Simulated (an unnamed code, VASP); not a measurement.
**Cross-check of AlP between VASP and the unnamed code**

Aim: how closely do two programs agree when they are given the same cell, functional and k mesh? The cell is taken from a series of runs on this material, whose earlier steps may have relaxed, scaled, displaced or heated it; both programs get it as it stands.

Calculated with the unnamed code; plane waves, with VASP 6.6.1 beside it; LDA.

## (1) The structure

The structure is hexagonal, space group P6_3mc (No. 186). The conventional cell has a = 3.830 Å, b = 3.830 Å, c = 6.290 Å, α = 90.00°, β = 90.00°, γ = 120.00°. Nearest to Al lie 4 P at 2.35 to 2.36 Å. Nearest to P lie 4 Al at 2.35 to 2.36 Å. Farther neighbours are not listed.

## (2) the unnamed code: zone-centre phonons, LDA

Unnamed-code runs on norm-conserving files, of PseudoDojo where its log says so.

Second derivatives magnify differences that forces hide, and they need a tight electronic threshold.

Input file input.yaml:

```yaml
crystal:
  lattice:
    - [3.8296802308, -3.0e-10, 0.0]
    - [-1.9148401151, 3.3166003684, 0.0]
    - [0.0, 0.0, 6.289820807]
  atoms:
    - { symbol: Al, position: [0.3333333333, 0.6666666667, 0.000130265] }
    - { symbol: Al, position: [0.6666666667, 0.3333333333, 0.500130265] }
    - { symbol: P, position: [0.3333333333, 0.6666666667, 0.374869735] }
    - { symbol: P, position: [0.6666666667, 0.3333333333, 0.874869735] }
kpoints:
  mp_grid: { grid: [9, 9, 4] }
hamiltonian:
  xc: lda
  pseudopotentials: { kind: nc, accuracy: standard }
scf:
  occupations: { method: fixed }
output:
  eigenvalues: true
basis:
  ecutwfc: 653.07
phonons:
  method: dfpt
  dielectric: true
  rigid_motions: translations
```

The run is started by

```console
$ dft run input.yaml --threads 4 --pin off --max-ram 9216MiB --backend cpu --events-out ev --progress --plain --runs-dir out
```

The program printed:

```text
Warning: basis.ecutwfc = 653.07 eV is below the records' recommended 653.07327 eV, and the density's cutoff is lower with it unless basis.ecutrho_ratio is high enough to keep the records' density cutoff: compare with a run at a higher cutoff
Engine: dft, aarch64-unknown-linux-gnu
Pseudopotentials: kind: nc
Pseudopotential: Al, nc, valence charge 3, recommended cutoff 598.650497 eV (normal), Al.nc.paw (PseudoDojo's, or run here from an input of PseudoDojo's; its table is named by hamiltonian.pseudopotentials.accuracy)
Pseudopotential: P, nc, valence charge 5, recommended cutoff 653.07327 eV (normal), P.nc.paw (PseudoDojo's, or run here from an input of PseudoDojo's; its table is named by hamiltonian.pseudopotentials.accuracy)
Functional definition: SPW92
  exchange = slater_x
  correlation = pw_c
Crystal: 4 atoms, lattice volume = 79.890 Å³
Basis set: ecut = 653.07 eV, 3009 PW (Γ), exchange–correlation on 64×64×108 points (8 copies of the dense FFT grid, shifted against one another)
Bands: 12, of which v1, the nominal top of the filled ones, is band 8 counted from 1 (7 counted from 0)
Symmetry: 12 space group operations
k-points: 95 of 324 (irreducible under 2 space group operations, time reversal used)
Non-local potential: Al, projectors of the file, l = 0: 2, l = 1: 2, l = 2: 2
Non-local potential: P, projectors of the file, l = 0: 2, l = 1: 2, l = 2: 2
Initial density: superposition of atomic densities (chi_scale 0.1, normalization cell, long waves kept (reshape's long-wave potential 0.00 eV rms))
Initial wavefunctions: pseudopotential atomic-orbital guess
Functional: x = slater, c = lda
SCF iter   1: F=—  HF=-510.190803 eV  |F-HF|=—  |Δ(HF+E_count)|=         —  Δρ=4.63e-2  dr2=2.19e0  ethr=3.10e-3  ⟨swp⟩=5.1  Hψ=6901  notcnv=0  defer=177
preconditioner: auto → none  [insulator: Δε(μ)=2.469 eV  Ē_g=8.813 eV  n_scr=10 (ndim 8)  ℏωp=16.6 eV  f_vac=0.000  ε∞_Penn≈4.6]
SCF iter   2: F=—  HF=-509.546269 eV  |F-HF|=—  |Δ(HF+E_count)|=   6.45e-1  Δρ=1.82e-2  dr2=1.83e-1  ethr=3.10e-3  ⟨swp⟩=3.0  Hψ=3029  notcnv=0  defer=187
SCF iter   3: F=—  HF=-509.509345 eV  |F-HF|=—  |Δ(HF+E_count)|=   3.69e-2  Δρ=6.07e-3  dr2=2.10e-2  ethr=1.15e-3  ⟨swp⟩=1.0  Hψ=1140  notcnv=0  defer=155
SCF iter   4: F=—  HF=-509.505634 eV  |F-HF|=—  |Δ(HF+E_count)|=   3.71e-3  Δρ=4.87e-4  dr2=1.71e-4  ethr=1.31e-4  ⟨swp⟩=3.0  Hψ=1944  notcnv=0  defer=189
SCF iter   5: F=—  HF=-509.505597 eV  |F-HF|=—  |Δ(HF+E_count)|=   3.76e-5  Δρ=7.61e-5  dr2=6.38e-6  ethr=1.07e-6  ⟨swp⟩=2.2  Hψ=1932  notcnv=0  defer=189
SCF iter   6: F=—  HF=-509.505595 eV  |F-HF|=—  |Δ(HF+E_count)|=   1.27e-6  Δρ=1.08e-5  dr2=9.21e-8  ethr=3.98e-8  ⟨swp⟩=2.7  Hψ=1946  notcnv=0  defer=69
SCF iter   7: F=—  HF=-509.505594 eV  |F-HF|=—  |Δ(HF+E_count)|=   1.32e-6  Δρ=4.30e-6  dr2=8.09e-9  ethr=5.76e-10  ⟨swp⟩=2.3  Hψ=1848  notcnv=0  defer=2
SCF iter   8: F=—  HF=-509.505594 eV  |F-HF|=—  |Δ(HF+E_count)|=   1.18e-9  Δρ=5.29e-7  dr2=1.49e-10  ethr=5.06e-11  ⟨swp⟩=2.1  Hψ=1840  notcnv=0  defer=2
SCF iter   9: F=-509.505594 eV  HF=-509.505594 eV  |F-HF|=5.12e-13  |Δ(HF+E_count)|=  2.91e-11  Δρ=3.55e-8  dr2=1.18e-12  ethr=1.00e-12  ⟨swp⟩=9.3  Hψ=8700  notcnv=0
SCF 1 converged in 9 iterations: F = -509.505594 eV  dr2 = 1.18e-12
NSCF: frozen V_eff on 4 k-points
DFPT response loops at Γ: preconditioner auto → Resta (q_TF=auto, 2.087 Å⁻¹)  ε∞=5.7 (no band partly filled); β = 1.00, the filter's whole step (`scf.mixing.beta` (0.50) is not read by the response loops at its default; to damp them type it under 1.00, their step now; it binds the ground state too); Broyden in place of MSR1
── the response to a field inside a basis, on 12×12×6 k-points: an SCF that follows is theirs, and a resumed run solves both again ──
Bands: 9, of which v1, the nominal top of the filled ones, is band 8 counted from 1 (7 counted from 0)
k-points: 126 of 864 (irreducible under 4 space group operations, time reversal used)
Initial density: handed on by an earlier stage of this run
Initial wavefunctions: pseudopotential atomic-orbital guess (no wavefunctions were taken with the density)
Eigensolver: Dense (126 Hₖ)
SCF iter   1: F=—  HF=-509.503699 eV  |F-HF|=—  |Δ(HF+E_count)|=         —  Δρ=3.84e-5  dr2=4.12e-7  ethr=1.00e-1
preconditioner: auto → none  [insulator: Δε(μ)=1.872 eV  Ē_g=7.367 eV  n_scr=10 (ndim 8)  ℏωp=16.6 eV  f_vac=0.000  ε∞_Penn≈6.1]
SCF iter   2: F=-509.503699 eV  HF=-509.503699 eV  |F-HF|=4.23e-8  |Δ(HF+E_count)|=   1.05e-7  Δρ=1.89e-5  dr2=8.86e-8  ethr=2.57e-9
SCF 1 converged in 2 iterations: F = -509.503699 eV  dr2 = 8.86e-8
DFPT response loops at Γ: mixed as the last ones told, above
WARN: field response: ε∞ stands inside a basis, on 12×12×6 points; the force constants stand on the 9×9×4 k-mesh, whose period is 10.59 times the interband length at k = (0.0000, 0.0000, 0.0000), direct gap 2.347 eV, under 14: take them and everything formed from them as unconverged, and compare with a denser kpoints.mp_grid
SCF converged after 9 iterations
Free energy (F): -509.505594 eV
Harris-Foulkes:  -509.505594 eV  (|F-HF|=5.12e-13)
Internal energy: -509.505594 eV  (E = F + TS)
E sigma→0 (E₀):  -509.505594 eV
Fermi energy:    5.121791 eV
--- Per-component energies (eV) ---
  E_band       = 8.106558
  E_kinetic    = 186.105465
  E_local      = -177.482546  (includes V_loc(G=0)·N_el)
  E_nonlocal   = 82.095047
  E_hartree    = 49.780840
  E_xc         = -173.103688
  E_vxc        = -182.173100  (∫ρ·V_xc dr)
  E_ewald      = -476.900713
  E_smearing   = -0.000000  (= −TS)
  E_closure    = 0.000000  (closes the sum)
  Σ components = -509.505594   (vs F -509.505594, Δ=0.00e0)
--- Band table (eV; the first three rows and the last of 95) ---
  k-point 0: bands = [... 4 lower, 4.1687, 4.9972, 5.1218, 5.1218, 7.4686, 8.3798, 9.2982, 9.2982]
  k-point 1: bands = [... 4 lower, 4.2864, 4.2864, 4.9553, 4.9553, 7.6863, 9.0180, 9.4063, 9.4063]
  k-point 2: bands = [... 4 lower, 4.5971, 4.5971, 4.5971, 4.5971, 8.2990, 8.2990, 9.8174, 9.8174]
  k-point 94: bands = [... 4 lower, 2.4584, 2.4584, 3.5073, 3.5073, 8.3783, 8.3783, 10.0988, 10.0988]
--- Phonons (Γ-DFPT): 4 representative perturbations + reference, on 95 of 324 k-points (Σ response iterations 12) ---
  k mesh reduced under 2 symmetry operations, with k and −k counted as one. Each operation leaves every solved perturbation unchanged. A smaller set is not considered because the run solves the response to a homogeneous field
  ASR residual: 7.882e-6 → 0.000e0 eV/Å²; symmetrization residual: 7.708e-7 eV/Å²
  ASR residual per site (eV/Å²): 1.67e-6 1.67e-6 7.88e-6 7.88e-6
  Γ frequencies (cm⁻¹): 0.00 0.00 0.00 100.23 100.23 335.84 399.55 425.61 425.61 433.95 439.73 439.73
  ε∞ (high-frequency dielectric tensor):
        8.276401     0.000000     0.000000
       -0.000000     8.276401     0.000000
        0.000000     0.000000     8.654533
  ε⁰ (static dielectric tensor: ions relaxed, cell fixed):
       10.310006     0.000000     0.000000
        0.000000    10.310006    -0.000000
        0.000000    -0.000000    11.084613
  ε⁰ − ε∞ (ionic part):
        2.033605     0.000000     0.000000
        0.000000     2.033605    -0.000000
        0.000000    -0.000000     2.430080
  softest optical mode at Γ: 100.23 cm⁻¹; the repairs (sum rule, projections) moved no ω² at Γ by more than (0.40 cm⁻¹)²
  Born effective charges Z* (e; rows j = field, columns β = displacement):
    site 0:
         2.14550    0.00000    0.00000
         0.00000    2.14550    0.00000
        -0.00000   -0.00000    2.31451
    site 1:
         2.14550    0.00000   -0.00000
         0.00000    2.14550    0.00000
        -0.00000    0.00000    2.31451
    site 2:
        -2.14550   -0.00000    0.00000
        -0.00000   -2.14550   -0.00000
         0.00000    0.00000   -2.31451
    site 3:
        -2.14550   -0.00000   -0.00000
        -0.00000   -2.14550   -0.00000
        -0.00000   -0.00000   -2.31451
  Z* charge neutrality: 1.568e-3 e pre-enforcement
  solved inside a basis spanned on kpoints, on 12×12×6 k-points, its susceptibility summed on 14×14×8: ε∞ is read to err by 2.4e-2, Z* by 9.2e-3 e (field_mesh: kpoints solves on kpoints); Z* is corrected for what the basis lacks
  optical modes at Γ without the LO–TO term, one row a degenerate level:
      ω (cm⁻¹)  modes    IR ((D/Å)²/amu)
        100.23      2             0.0000
        335.84      1             0.0000
        399.55      1             0.0000
[...]
optical modes at Γ + LO–TO along q̂ = [1.0000, 0.0000, 0.0000]:
      ω (cm⁻¹)  modes    IR ((D/Å)²/amu)
[...]
optical modes at Γ + LO–TO along q̂ = [0.0000, 1.0000, 0.0000]:
      ω (cm⁻¹)  modes    IR ((D/Å)²/amu)
[...]
439.73      1            14.7292
        490.79      1            14.7292
  optical modes at Γ + LO–TO along q̂ = [0.0000, 0.0000, 1.0000]:
      ω (cm⁻¹)  modes    IR ((D/Å)²/amu)
        100.23      2             0.0000
        335.84      1             0.0000
        399.55      1             0.0000
        425.61      2             0.0000
        439.73      2            29.4584
        491.11      1            17.1412
```

Wall time 39 s (4 threads of Arm Neoverse V1, shared host); peak memory 1.1 GiB.

Reading the cycles: dr2 is the Hartree energy of the density residual (eV), the measure of convergence; HF is the Harris–Foulkes estimate of the energy, which meets the free energy F at convergence.

(Continued in part 2 of 3.)

[Lines on the potential files, build, host, timing and source positions are cut from VASP's logs without a mark.]

[Logs are printed without paths, hosts, clocks, repeated set-up lines and the standing remarks that a program may print on its own settings, such as how far it seeks lower states.]

[Hosts, paths, dates, database ids (printed as entryN), source tags and the programs' standing remarks are cut or masked in the printed files.]

[VASP runs that did not converge can be left out without a line of their own.]
